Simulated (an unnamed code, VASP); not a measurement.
# TiO2 (amorphous TiO2 at 3.55 g/cm^3): VASP beside the unnamed code

Wanted: the spread between two codes on one cell, functional and k mesh. Of the first pair: The structure shown is the start of the unnamed-code relaxation below; VASP solves that cell, so the two are compared at the walk's first step.

Calculated with the unnamed code; plane waves, with VASP 6.6.1 beside it; PBE.

## (1) Starting point

The cell holds 84 atoms: 28 Ti and 56 O. Cell: a = 10.151 Å, b = 10.151 Å, c = 10.151 Å, α = 90.0°, β = 90.0°, γ = 90.0°. As first built, before any earlier steps moved the atoms or strained the cell (in the runner's words): 84 atoms (28 Ti, 56 O) placed at random at 3.55 g/cm^3, melted at 5000 K for 10 ps at fixed volume with the Morse and Coulomb pair potential with partial charges (Pedone, Malavasi, Menziani, Cormack and Segre, J. Phys. Chem. B 110, 11780 (2006)). Quenched from 5000 K to 300 K at 50 K/ps and fixed volume, held 5 ps, then minimised at fixed cell. The cell carries charge +1.

## (2) the unnamed code: relaxation, PBE

The unnamed code runs on its default PAW (the set named soft_2) files.

The two programs are compared at the cell with which this relaxation starts, whose forces are those of its first step.

input.yaml reads:

```yaml
crystal:
  lattice:
    - [10.1511, 0.0, 0.0]
    - [0.0, 10.1511, 0.0]
    - [0.0, 0.0, 10.1511]
  atoms:
    - { symbol: Ti, position: [0.32688, 0.137, 0.77775] }
    - { symbol: Ti, position: [0.76057, 0.58253, 0.95825] }
    - { symbol: Ti, position: [0.8381, 0.02311, 0.86958] }
    - { symbol: Ti, position: [0.97972, 0.33703, 0.87322] }
    - { symbol: Ti, position: [0.06286, 0.94085, 0.60323] }
    - { symbol: Ti, position: [0.20631, 0.10158, 0.34004] }
    - { symbol: Ti, position: [0.00784, 0.76834, 0.03339] }
    - { symbol: Ti, position: [0.7879, 0.75917, 0.72606] }
    - { symbol: Ti, position: [0.43073, 0.35409, 0.37667] }
    - { symbol: Ti, position: [0.30937, 0.81893, 0.73746] }
    - { symbol: Ti, position: [0.85374, 0.8931, 0.32118] }
    - { symbol: Ti, position: [0.85233, 0.29646, 0.56109] }
    - { symbol: Ti, position: [0.13731, 0.3218, 0.55758] }
    - { symbol: Ti, position: [0.94531, 0.47287, 0.22869] }
    - { symbol: Ti, position: [0.63448, 0.29524, 0.90187] }
    - { symbol: Ti, position: [0.5467, 0.58051, 0.16053] }
    - { symbol: Ti, position: [0.22994, 0.5619, 0.8452] }
    - { symbol: Ti, position: [0.53705, 0.81212, 0.46668] }
    - { symbol: Ti, position: [0.42839, 0.12342, 0.06371] }
    - { symbol: Ti, position: [0.24913, 0.37973, 0.1202] }
    - { symbol: Ti, position: [0.70843, 0.20757, 0.23553] }
    - { symbol: Ti, position: [0.61777, 0.05274, 0.59513] }
    - { symbol: Ti, position: [0.54671, 0.83223, 0.99855] }
    - { symbol: Ti, position: [0.09311, 0.09769, 0.03346] }
    - { symbol: Ti, position: [0.29865, 0.77515, 0.24324] }
    - { symbol: Ti, position: [0.52561, 0.53117, 0.6681] }
    - { symbol: Ti, position: [0.07382, 0.6599, 0.48974] }
    - { symbol: Ti, position: [0.75225, 0.59903, 0.44634] }
    - { symbol: O, position: [0.33012, 0.21369, 0.1899] }
    - { symbol: O, position: [0.46127, 0.11475, 0.66772] }
    - { symbol: O, position: [0.19026, 0.72819, 0.8694] }
    - { symbol: O, position: [0.81035, 0.3997, 0.90113] }
    - { symbol: O, position: [0.49793, 0.96453, 0.10685] }
    - { symbol: O, position: [0.23619, 0.27209, 0.71151] }
    - { symbol: O, position: [0.26926, 0.27071, 0.42685] }
    - { symbol: O, position: [0.1355, 0.49966, 0.56142] }
    - { symbol: O, position: [0.12648, 0.28761, 0.00389] }
    - { symbol: O, position: [0.66652, 0.54325, 0.29823] }
    - { symbol: O, position: [0.91945, 0.57082, 0.08216] }
    - { symbol: O, position: [0.21878, 0.98415, 0.72657] }
    - { symbol: O, position: [0.07966, 0.09618, 0.21259] }
    - { symbol: O, position: [0.61484, 0.2014, 0.08041] }
    - { symbol: O, position: [0.66791, 0.63409, 0.80286] }
    - { symbol: O, position: [0.71633, 0.1584, 0.81415] }
    - { symbol: O, position: [0.78599, 0.05149, 0.26795] }
    - { symbol: O, position: [0.30046, 0.48869, 0.99185] }
    - { symbol: O, position: [0.60977, 0.65584, 0.55776] }
    - { symbol: O, position: [0.75234, 0.44196, 0.5458] }
    - { symbol: O, position: [0.93199, 0.58797, 0.37186] }
    - { symbol: O, position: [0.55317, 0.99252, 0.44232] }
    - { symbol: O, position: [0.5713, 0.38796, 0.76465] }
    - { symbol: O, position: [0.44292, 0.85898, 0.854] }
    - { symbol: O, position: [0.44853, 0.21781, 0.90779] }
    - { symbol: O, position: [0.67066, 0.89198, 0.65241] }
    - { symbol: O, position: [0.46252, 0.72885, 0.32744] }
    - { symbol: O, position: [0.00782, 0.94204, 0.96904] }
    - { symbol: O, position: [0.71361, 0.91557, 0.92793] }
    - { symbol: O, position: [0.19727, 0.68736, 0.36882] }
    - { symbol: O, position: [0.88623, 0.71289, 0.8825] }
    - { symbol: O, position: [0.45574, 0.44596, 0.52291] }
    - { symbol: O, position: [0.61039, 0.46903, 0.02923] }
    - { symbol: O, position: [0.16233, 0.76026, 0.12138] }
    - { symbol: O, position: [0.93161, 0.16481, 0.95433] }
    - { symbol: O, position: [0.978, 0.28018, 0.69638] }
    - { symbol: O, position: [0.06634, 0.48643, 0.83783] }
    - { symbol: O, position: [0.91699, 0.94623, 0.71852] }
    - { symbol: O, position: [0.8776, 0.67993, 0.59981] }
    - { symbol: O, position: [0.76322, 0.14684, 0.53621] }
    - { symbol: O, position: [0.2871, 0.94821, 0.30401] }
    - { symbol: O, position: [0.98722, 0.31125, 0.44588] }
    - { symbol: O, position: [0.67098, 0.70191, 0.07211] }
    - { symbol: O, position: [0.72589, 0.78837, 0.3877] }
    - { symbol: O, position: [0.13845, 0.77517, 0.62056] }
    - { symbol: O, position: [0.42599, 0.71128, 0.09087] }
    - { symbol: O, position: [0.83774, 0.32969, 0.21418] }
    - { symbol: O, position: [0.12173, 0.44091, 0.22407] }
    - { symbol: O, position: [0.26692, 0.06806, 0.97173] }
    - { symbol: O, position: [0.57665, 0.2556, 0.35059] }
    - { symbol: O, position: [0.37171, 0.60255, 0.7322] }
    - { symbol: O, position: [0.90827, 0.81719, 0.17306] }
    - { symbol: O, position: [0.40327, 0.46084, 0.23007] }
    - { symbol: O, position: [0.39992, 0.82161, 0.58453] }
    - { symbol: O, position: [0.9867, 0.87142, 0.44681] }
    - { symbol: O, position: [0.12303, 0.08529, 0.50151] }
total_charge: 1
kpoints:
  mp_grid: { grid: [1, 1, 1] }
hamiltonian:
  xc: pbe
scf:
  occupations: { method: fermi_dirac, width: 0.01 }
  lower_state_search: "off"
output:
  forces: true
magnetization:
  spin_polarized: true
  initial_magnetization: 1
relax:
  f_tol: 0.05
  max_steps: 90
```

Launch:

```bash
> dft run input.yaml --threads 4 --pin off --max-ram 8192MiB --backend cpu --events-out ev --progress --plain --runs-dir out
```

Numbers of over 12 decimals in the logs are rounded to 6 here.

The log of the run:

```text
Engine: dft, aarch64-unknown-linux-gnu
Pseudopotentials: kind: paw
Pseudopotential: Ti, paw, valence charge 12, recommended cutoff 420 eV (normal), Ti.paw
Pseudopotential: O, paw, valence charge 6, recommended cutoff 420 eV (normal), O.paw
Functional definition: PBE
  parameter kappa = 0.804
  parameter beta = 0.066725
  exchange = pbe_x(kappa = kappa, mu = beta*pi^2/3)
  correlation = pbe_c(beta = beta)
Crystal: 84 atoms, lattice volume = 1046.018 Å³
Basis set: ecut = 420 eV, 20341 PW (Γ), exchange–correlation on 144×144×144 points (8 copies of the dense FFT grid, shifted against one another)
Bands: 420, of which v1, the nominal top of the filled ones, is band 336 counted from 1 (335 counted from 0)
Symmetry: 1 space group operations
Space group: P1 (ITA 1), of the structure as read, at distance tolerance 1.0e-4 Å
Magnetic group: BNS 1.1 (UNI 1), of the structure as read, at distance tolerance 1.0e-4 Å
k-points: 1
Non-local potential: Ti, projectors of the file, l = 0: 3, l = 1: 2, l = 2: 3, l = 3: 1
Non-local potential: O, projectors of the file, l = 0: 2, l = 1: 2, l = 2: 1
PAW form: soft (Blöchl's): semilocal exchange-correlation on the pseudo side does not see the compensation charge
PAW one-centre angular grid: Ti, 590 points (default); XC on 64 Gauss nodes
PAW one-centre angular grid: O, 110 points (default); XC on 64 Gauss nodes
Initial density: superposition of atomic densities (chi_scale 0.1, normalization cell, long waves kept (reshape's long-wave potential 0.19 eV rms))
Starting moments: Σ|m| = 1 μB on 84 of 84 sites
Initial wavefunctions: pseudopotential atomic-orbital guess
Functional: x = pbe(κ = 0.804, μ = 0.219515), c = pbe(β = 0.066725)
SCF iter   1: F=—  HF=-101892.639851 eV  |F-HF|=—  |Δ(HF+E_count)|=         —  Δρ=3.19e-2 (↑3.04e-2 ↓3.19e-2)  dr2=4.96e1  dr2_m=2.06e-1  M=1.000 μB ∫|m|=1.065 μB  β_m=1.00  ethr=3.10e-3  ⟨swp⟩=4.0  Hψ=2980  notcnv=0  defer=40
preconditioner: auto → Resta (q_TF=auto, 2.534 Å⁻¹)  ε∞=7.4  [insulator: Δε(μ)=0.281 eV  Ē_g=9.576 eV  σ=0.010 eV  W_gap=1.00  n_scr=256 (ndim 8)  ℏωp=24.3 eV  f_vac=0.006  D(μ)=0.00/eV (n_scr^D=0)  ε∞_Penn≈7.4]
spin=Collinear: Resta preconditioning applied to the charge; magnetization (m = ρ↑ − ρ↓) channel mixes plain (no charge-response kernel on spin).
SCF iter   2: F=—  HF=-101886.203310 eV  |F-HF|=—  |Δ(HF+E_count)|=         —  Δρ=2.16e-2 (↑2.14e-2 ↓2.16e-2)  dr2=2.42e1  dr2_m=3.72e-2  M=0.999 μB ∫|m|=1.164 μB  β_m=0.30  ethr=3.10e-3  ⟨swp⟩=3.0  Hψ=1436  notcnv=0  defer=144
Mixer restart at iter 2: flushing history
SCF iter   3: F=—  HF=-101883.659325 eV  |F-HF|=—  |Δ(HF+E_count)|=    2.54e0  Δρ=1.60e-2 (↑1.60e-2 ↓1.60e-2)  dr2=1.37e1  dr2_m=5.57e-3  M=1.000 μB ∫|m|=1.186 μB  β_m=0.30  ethr=3.10e-3  ⟨swp⟩=2.0  Hψ=720  notcnv=0  defer=144
SCF iter   4: F=—  HF=-101881.342060 eV  |F-HF|=—  |Δ(HF+E_count)|=    2.32e0  Δρ=1.02e-2 (↑6.59e-3 ↓1.02e-2)  dr2=2.97e0  dr2_m=1.07e-1  M=0.540 μB ∫|m|=0.817 μB  β_m=0.30  ethr=2.04e-3  ⟨swp⟩=5.0  Hψ=2138  notcnv=0  defer=148
SCF iter   5: F=—  HF=-101881.298836 eV  |F-HF|=—  |Δ(HF+E_count)|=   4.32e-2  Δρ=6.17e-3 (↑4.89e-3 ↓6.17e-3)  dr2=9.89e-1  dr2_m=3.35e-2  M=0.999 μB ∫|m|=1.199 μB  β_m=0.30  ethr=4.42e-4  ⟨swp⟩=2.0  Hψ=768  notcnv=0  defer=148
SCF iter   6: F=—  HF=-101881.337166 eV  |F-HF|=—  |Δ(HF+E_count)|=   3.83e-2  Δρ=3.57e-3 (↑3.48e-3 ↓3.57e-3)  dr2=4.16e-1  dr2_m=3.41e-3  M=0.986 μB ∫|m|=1.192 μB  β_m=0.30  ethr=1.47e-4  ⟨swp⟩=3.0  Hψ=946  notcnv=0  defer=148
SCF iter   7: F=—  HF=-101881.476858 eV  |F-HF|=—  |Δ(HF+E_count)|=   1.40e-1  Δρ=1.98e-3 (↑1.83e-3 ↓1.98e-3)  dr2=1.33e-1  dr2_m=2.81e-3  M=0.998 μB ∫|m|=1.219 μB  β_m=0.30  ethr=6.21e-5  ⟨swp⟩=5.0  Hψ=1210  notcnv=0  defer=143
Mixer restart at iter 7: flushing history
spin-set hold released at iteration 7 (site moments contracting): the magnetisation degrees of freedom join the quasi-Newton model from the next iteration; the mixer history was flushed
SCF iter   8: F=—  HF=-101881.503550 eV  |F-HF|=—  |Δ(HF+E_count)|=   2.67e-2  Δρ=1.95e-3 (↑1.26e-3 ↓1.95e-3)  dr2=8.10e-2  dr2_m=8.04e-3  M=0.989 μB ∫|m|=1.230 μB  β_m=0.37  ethr=1.98e-5  ⟨swp⟩=3.0  Hψ=947  notcnv=0  defer=143
SCF iter   9: F=—  HF=-101881.527803 eV  |F-HF|=—  |Δ(HF+E_count)|=   2.43e-2  Δρ=1.18e-3 (↑1.05e-3 ↓1.18e-3)  dr2=5.34e-2  dr2_m=1.11e-3  M=0.997 μB ∫|m|=1.247 μB  β_m=0.26  ethr=1.21e-5  ⟨swp⟩=3.5  Hψ=1050  notcnv=0  defer=143
SCF iter  10: F=—  HF=-101881.556687 eV  |F-HF|=—  |Δ(HF+E_count)|=   2.89e-2  Δρ=6.60e-4 (↑5.49e-4 ↓6.60e-4)  dr2=1.72e-2  dr2_m=9.12e-4  M=0.994 μB ∫|m|=1.266 μB  β_m=0.41  ethr=7.95e-6  ⟨swp⟩=2.0  Hψ=865  notcnv=0  defer=143
SCF iter  11: F=—  HF=-101881.576617 eV  |F-HF|=—  |Δ(HF+E_count)|=   1.99e-2  Δρ=2.39e-4 (↑2.15e-4 ↓2.39e-4)  dr2=3.24e-3  dr2_m=3.07e-5  M=0.997 μB ∫|m|=1.296 μB  β_m=0.52  ethr=2.56e-6  ⟨swp⟩=2.0  Hψ=1096  notcnv=0  defer=143
[...]
atom  53  O     -0.01059840    -0.00534195     0.00241528
  atom  54  O     -0.00227009     0.00884129     0.00249156
  atom  55  O      0.01020501     0.00253865    -0.00217501
  atom  56  O     -0.00289023     0.02129748    -0.00287161
  atom  57  O     -0.01424494    -0.00426531     0.00673545
  atom  58  O      0.00832101     0.00324012    -0.00944152
  atom  59  O     -0.00305501    -0.00062345    -0.00557882
  atom  60  O     -0.00423847    -0.00473581    -0.00283146
  atom  61  O      0.00448717    -0.01476677    -0.00998818
  atom  62  O      0.01353425    -0.01325575    -0.01315427
  atom  63  O      0.01073781     0.00076920     0.00399030
  atom  64  O     -0.00355567     0.00263723    -0.00669944
  atom  65  O     -0.00979127    -0.01896437    -0.00288400
  atom  66  O     -0.00364092    -0.00335633    -0.01156905
  atom  67  O     -0.01555884     0.00590410     0.02254482
  atom  68  O     -0.00379381    -0.00448235     0.00066539
  atom  69  O     -0.00920239     0.01126027     0.00059481
  atom  70  O      0.00772333     0.00438573     0.01366148
  atom  71  O     -0.00835894     0.02267697     0.00006127
  atom  72  O     -0.01326773    -0.00618956     0.00684557
  atom  73  O      0.00549155     0.00448038     0.00148004
  atom  74  O      0.00368257     0.00027516    -0.00706298
  atom  75  O     -0.00215947    -0.00357723    -0.00487837
  atom  76  O      0.00777057     0.00151044    -0.00300698
  atom  77  O      0.00628806    -0.00222397    -0.00124741
  atom  78  O     -0.01744881     0.01254584     0.01322911
  atom  79  O      0.02848052     0.00952537    -0.01853709
  atom  80  O      0.00551588    -0.00232375    -0.00207022
  atom  81  O     -0.00387164    -0.01757402     0.01828432
  atom  82  O     -0.00813694    -0.00960610     0.01108037
  atom  83  O      0.01017380     0.01070171     0.01267275
  atom  84  O      0.01201249     0.00485811    -0.01022861
  max |Σ_I F_I| component: 5.88e-5 eV/Å
--- Relaxed structure (16 steps of the walk, 12 accepted, 0 SCFs on fresh bases) ---
  F+E_penalty+E_count = -101881.81676376 eV   max|allowed force component| = 3.271e-2 eV/Å
  atoms:
    - { symbol: Ti, position: [0.326714, 0.137838, 0.779827] }
    - { symbol: Ti, position: [0.762110, 0.580888, 0.955044] }
    - { symbol: Ti, position: [0.841096, 0.024544, 0.868626] }
    - { symbol: Ti, position: [0.980886, 0.337557, 0.871529] }
    - { symbol: Ti, position: [0.062454, 0.942566, 0.601865] }
    - { symbol: Ti, position: [0.203432, 0.104282, 0.340467] }
    - { symbol: Ti, position: [0.00547942, 0.768116, 0.033198] }
    - { symbol: Ti, position: [0.787030, 0.758421, 0.724537] }
    - { symbol: Ti, position: [0.431003, 0.351219, 0.376110] }
    - { symbol: Ti, position: [0.308060, 0.818170, 0.738203] }
    - { symbol: Ti, position: [0.852955, 0.893760, 0.320560] }
    - { symbol: Ti, position: [0.852475, 0.296885, 0.559621] }
    - { symbol: Ti, position: [0.137101, 0.320269, 0.558474] }
    - { symbol: Ti, position: [0.945785, 0.473899, 0.227437] }
    - { symbol: Ti, position: [0.634398, 0.293854, 0.900008] }
    - { symbol: Ti, position: [0.549793, 0.569753, 0.161440] }
    - { symbol: Ti, position: [0.230886, 0.560988, 0.845091] }
    - { symbol: Ti, position: [0.540869, 0.817553, 0.469185] }
    - { symbol: Ti, position: [0.428840, 0.124836, 0.065658] }
    - { symbol: Ti, position: [0.248846, 0.380640, 0.117940] }
    - { symbol: Ti, position: [0.710008, 0.208138, 0.233917] }
    - { symbol: Ti, position: [0.619737, 0.055262, 0.598979] }
    - { symbol: Ti, position: [0.555831, 0.837633, 0.997896] }
    - { symbol: Ti, position: [0.094464, 0.097129, 0.032775] }
    - { symbol: Ti, position: [0.288204, 0.776639, 0.249366] }
    - { symbol: Ti, position: [0.525453, 0.529590, 0.666046] }
    - { symbol: Ti, position: [0.070155, 0.656622, 0.495240] }
    - { symbol: Ti, position: [0.752309, 0.598774, 0.447002] }
    - { symbol: O, position: [0.329162, 0.214722, 0.191129] }
    - { symbol: O, position: [0.462756, 0.113927, 0.671751] }
    - { symbol: O, position: [0.190893, 0.727854, 0.867466] }
    - { symbol: O, position: [0.810639, 0.399106, 0.898841] }
    - { symbol: O, position: [0.501753, 0.966866, 0.106782] }
    - { symbol: O, position: [0.235871, 0.272358, 0.712642] }
    - { symbol: O, position: [0.268885, 0.270663, 0.428116] }
    - { symbol: O, position: [0.133601, 0.499272, 0.565083] }
    - { symbol: O, position: [0.130144, 0.287782, 0.00131065] }
    - { symbol: O, position: [0.667233, 0.540899, 0.295155] }
    - { symbol: O, position: [0.918840, 0.572220, 0.080258] }
    - { symbol: O, position: [0.220963, 0.983577, 0.727556] }
    - { symbol: O, position: [0.078408, 0.097532, 0.211131] }
    - { symbol: O, position: [0.617077, 0.200566, 0.078659] }
    - { symbol: O, position: [0.669963, 0.631669, 0.799304] }
    - { symbol: O, position: [0.717129, 0.155994, 0.811330] }
    - { symbol: O, position: [0.786116, 0.051548, 0.267246] }
    - { symbol: O, position: [0.303255, 0.496907, 0.995233] }
    - { symbol: O, position: [0.609376, 0.655624, 0.555347] }
    - { symbol: O, position: [0.750817, 0.442272, 0.543725] }
    - { symbol: O, position: [0.931134, 0.588015, 0.371301] }
    - { symbol: O, position: [0.553035, 0.996181, 0.445371] }
    - { symbol: O, position: [0.571805, 0.386172, 0.762807] }
    - { symbol: O, position: [0.443238, 0.847731, 0.858978] }
[...]
- { symbol: O, position: [0.268847, 0.066766, 0.972787] }
    - { symbol: O, position: [0.577954, 0.254795, 0.348824] }
    - { symbol: O, position: [0.371332, 0.599251, 0.730568] }
    - { symbol: O, position: [0.905933, 0.817479, 0.171619] }
    - { symbol: O, position: [0.405191, 0.459018, 0.229634] }
    - { symbol: O, position: [0.401868, 0.820454, 0.584609] }
    - { symbol: O, position: [0.984774, 0.874730, 0.447254] }
    - { symbol: O, position: [0.121233, 0.088745, 0.503831] }
```

The job ended after 7.3 min (4 threads of Arm Neoverse V1, shared host; peak memory 2.4 GiB).

[end of part 1 of 2]

[Lines on the potential files, build, host, timing and source positions are cut from VASP's logs without a mark.]

[Logs are printed without paths, hosts, clocks, repeated set-up lines and the standing remarks that a program may print on its own settings, such as how far it seeks lower states.]

[Hosts, paths, dates, database ids (printed as entryN), source tags and the programs' standing remarks are cut or masked in the printed files.]

[VASP runs that did not converge can be left out without a line of their own.]
